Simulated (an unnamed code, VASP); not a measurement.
# SnSb: VASP beside the unnamed code, part 2 of 2

One calculation is typed for both programs; each brings its own data sets. How far apart do they land? The cell is taken from a series of runs on this material, whose earlier steps may have relaxed, scaled, displaced or heated it; both programs get it as it stands.

VASP 6.6.1 and the unnamed code.

So far: Starting point; VASP: relaxation of cell and atoms, PBEsol; the unnamed code: relaxation of cell and atoms, PBEsol; Differences.

## (5) the unnamed code: zone-centre phonons, PBEsol

Level of this step: the unnamed code beside VASP: Kohn-Sham DFT, plane waves, PBEsol (unnamed code).

Second derivatives magnify differences that forces hide, and they need a tight electronic threshold.

The cell is taken from a series of runs on this material, whose earlier steps may have relaxed, scaled, displaced or heated it; both programs get it as it stands.

Contents of input.yaml:

```yaml
crystal:
  lattice:
    - [3.7308055661, 0.0, 0.0]
    - [0.0, 3.7308055661, 0.0]
    - [0.0, 0.0, 3.7308055661]
  atoms:
    - { symbol: Sn, position: [0.5, 0.5, 0.5] }
    - { symbol: Sb, position: [0.0, 0.0, 0.0] }
kpoints:
  mp_grid: { grid: [10, 10, 10] }
hamiltonian:
  xc: pbesol
scf:
  occupations: { method: methfessel_paxton, width: 0.15 }
output:
  eigenvalues: true
phonons:
  method: dfpt
```

The run is started by

```
$ dft run input.yaml --threads 4 --pin off --max-ram 7168MiB --backend cpu --events-out ev --progress --plain --runs-dir out
```

Numbers of over 12 decimals in the logs are rounded to 6 here.

Output:

```text
[...]
Crystal: 2 atoms, lattice volume = 51.929 Å³
Basis set: ecut = 420 eV, 1021 PW (Γ), exchange–correlation on 50×50×50 points (8 copies of the dense FFT grid, shifted against one another)
Bands: 19, of which v1, the nominal top of the filled ones, is band 15 counted from 1 (14 counted from 0)
Symmetry: 48 space group operations
k-points: 126 of 1000 (irreducible under 8 space group operations, time reversal used)
[...]
k mesh reduced under 8 symmetry operations, with k and −k counted as one. Each operation leaves every solved perturbation unchanged. A smaller set is not used because it would not reduce the number of displacements times k-points to solve
  ASR residual: 9.785e-5 → 0.000e0 eV/Å²; symmetrization residual: 3.768e-5 eV/Å²
  ASR residual per site (eV/Å²): 9.20e-5 9.79e-5
  Γ frequencies (cm⁻¹): 0.00 0.00 0.00 79.01 79.01 79.01
  non-analytic LO–TO correction: not included (Born effective charges unavailable; polar crystals: no LO–TO splitting at Γ)
[key lines of the parts left out:]
SCF converged after 9 iterations
Free energy (F): -12357.718600 eV
Fermi energy:    11.710258 eV
```

Elapsed: 11 s, on 4 threads of Arm Neoverse V1, shared host; peak memory 0.68 GiB.

## (6) VASP: zone-centre phonons, PBEsol

The same cell, functional, mesh and smearing now go to VASP, with its own data sets.

Contents of INCAR:

```
SYSTEM = SnSb
PREC = Accurate
ENCUT = 500
EDIFF = 1E-08
NELM = 120
ISMEAR = 1
SIGMA = 0.15
LREAL = .FALSE.
ALGO = Normal
GGA = PS
NBANDS = 15
LORBIT = 11
LWAVE = .FALSE.
LCHARG = .FALSE.
ISIF = 2
IBRION = 8
LASPH = .TRUE.
GGA_COMPAT = .FALSE.
KPAR = 2
```

Contents of POSCAR:

```
SnSb
1.0
    3.7308055661      0.0000000000      0.0000000000
    0.0000000000      3.7308055661      0.0000000000
    0.0000000000      0.0000000000      3.7308055661
Sn Sb
1 1
Direct
    0.5000000000      0.5000000000      0.5000000000
    0.0000000000      0.0000000000      0.0000000000
```

Contents of KPOINTS:

```
Automatic mesh
0
Gamma
10 10 10
0 0 0
```

Potentials, in the order of the species: Sn_d and Sb (PBE family, release 64).

The run is started by

```
$ mpirun -np 2 vasp_std
```

Output:

```text
[banner, memory and clock lines left out]
running    2 mpi-ranks, on    1 nodes
[...]
[... a notice as in an earlier step ...]

 LDA part: xc-table for (Slater+PW92), standard interpolation
 POSCAR, INCAR and KPOINTS ok, starting setup
[...]
entering main loop
       N       E                     dE             d eps       ncg     rms          rms(c)
DAV:   1     0.109425174950E+03    0.10943E+03   -0.86821E+03  1715   0.143E+03
DAV:   2    -0.538498021451E+00   -0.10996E+03   -0.10783E+03  1869   0.355E+02
DAV:   3    -0.851400032263E+01   -0.79755E+01   -0.78810E+01  2079   0.829E+01
DAV:   4    -0.869564661826E+01   -0.18165E+00   -0.18161E+00  1974   0.139E+01
[...]
DAV:  11    -0.867471023279E+01    0.12793E-06   -0.34817E-07  2212   0.575E-03    0.603E-04
DAV:  12    -0.867471008931E+01    0.14348E-06   -0.70137E-08  2100   0.383E-03    0.961E-05
DAV:  13    -0.867471009784E+01   -0.85342E-08   -0.24223E-09  1260   0.496E-04
   1 F= -.86747101E+01 E0= -.86747550E+01  d E =0.134682E-03
[...]
RMM:  16    -0.218628282396E+00    0.18612E-07    0.73629E-09  6663   0.590E-05    0.853E-07
RMM:  17    -0.218628256544E+00    0.25852E-07    0.36929E-09  7017   0.568E-05    0.423E-07
RMM:  18    -0.218628261483E+00   -0.49395E-08    0.16192E-09  4778   0.545E-05    0.663E-08
 first order change of Fermi-energy   0.10673E-03
 force on displaced ion       1 direction 1 :  -1.451  -0.000   0.000
 Linear response progress:
  Degree of freedom:   2/  2
       N       E                     dE             d eps       ncg     rms          rms(c)
RMM:   1    -0.242252500149E-01   -0.24225E-01    0.24987E-02  7183   0.942E-01
RMM:   2    -0.235934017776E-01    0.63185E-03   -0.12068E-03  6993   0.189E-01    0.261E-02
RMM:   3    -0.236022548353E-01   -0.88531E-05   -0.58150E-05  7054   0.464E-02    0.152E-02
RMM:   4    -0.236034044384E-01   -0.11496E-05   -0.61815E-06  7047   0.174E-02    0.334E-03
[...]
RMM:   8    -0.236016800322E-01    0.49614E-07   -0.33388E-10  7606   0.719E-05    0.234E-05
RMM:   9    -0.236016279783E-01    0.52054E-07   -0.20000E-08  7411   0.291E-05    0.185E-06
RMM:  10    -0.236016259833E-01    0.19950E-08    0.39400E-09  7146   0.151E-05    0.678E-07
 first order change of Fermi-energy  -0.12447E-04
 force on displaced ion       2 direction 1 :  -1.414   0.000  -0.000
 Linear response finished
```

Parts of OUTCAR (step 6):

```text
  Total       -0.0027604     -0.0027604     -0.0027604     -0.0000000      0.0000000     -0.0000000
  in kB       -0.0851664     -0.0851664     -0.0851664     -0.0000000      0.0000000     -0.0000000
  external PRESSURE =      -0.0851664 kB  Pullay stress =       0.0000000 kB

 POSITION                                       TOTAL-FORCE (eV/Angst)
 -----------------------------------------------------------------------------------
      1.86540      1.86540      1.86540         0.000000      0.000000      0.000000
      0.00000      0.00000      0.00000         0.000000      0.000000      0.000000
 -----------------------------------------------------------------------------------
    total drift:                                0.000000      0.000000      0.000000

[... 1 part as in an earlier step ...]

[... 1 further part left out ...]
```

## (7) Differences

What differs besides the data sets and the points named for the pairs above, as far as they apply: the data sets hold 29 valence electrons in the unnamed code (on its default PAW (the set named soft_2) files) and 19 in VASP. Total energies have different zeros and are not compared.

The two programs side by side:

```csv
quantity,unnamed code,VASP,difference
optical mode 1 to 3 (cm⁻¹),79.0,80.5,-1.87 %
```

Modes are paired by rising frequency, not by their patterns, so a pair may set unlike modes beside each other; they are those without the splitting of longitudinal modes.

## (8) Summary of results

```yaml
difference_in_volume_relaxation_of_cell_and_atoms_pbesol: 0.014 %
r_m_s_difference_of_the_optical_zone_centre_modes_each_program_s_sorted_by_frequency_zone_centre_phonons_pbesol: 1.5 cm⁻¹
difference_in_optical_mode_1_to_3_zone_centre_phonons_pbesol: -1.9 %
```

The difference in volume is 0.014 % (relaxation of cell and atoms, PBEsol), within the 1.2 % picked in this series as the mark of a large difference, as far as the stopping tolerances let one tell. The data sets hold unlike numbers of valence electrons (29 in the unnamed code and 19 in VASP), so part of the differences may come from the potentials. Among the rows given in per cent, the largest difference of the zone-centre phonons, PBEsol pair is in optical mode 1 to 3, -1.9 %. How closely two codes agree says nothing of how well the functional describes the real material.

[Lines on the potential files, build, host, timing and source positions are cut from VASP's logs without a mark.]

[Logs are printed without paths, hosts, clocks, repeated set-up lines and the standing remarks that a program may print on its own settings, such as how far it seeks lower states.]

[Hosts, paths, dates, database ids (printed as entryN), source tags and the programs' standing remarks are cut or masked in the printed files.]

[VASP runs that did not converge can be left out without a line of their own.]
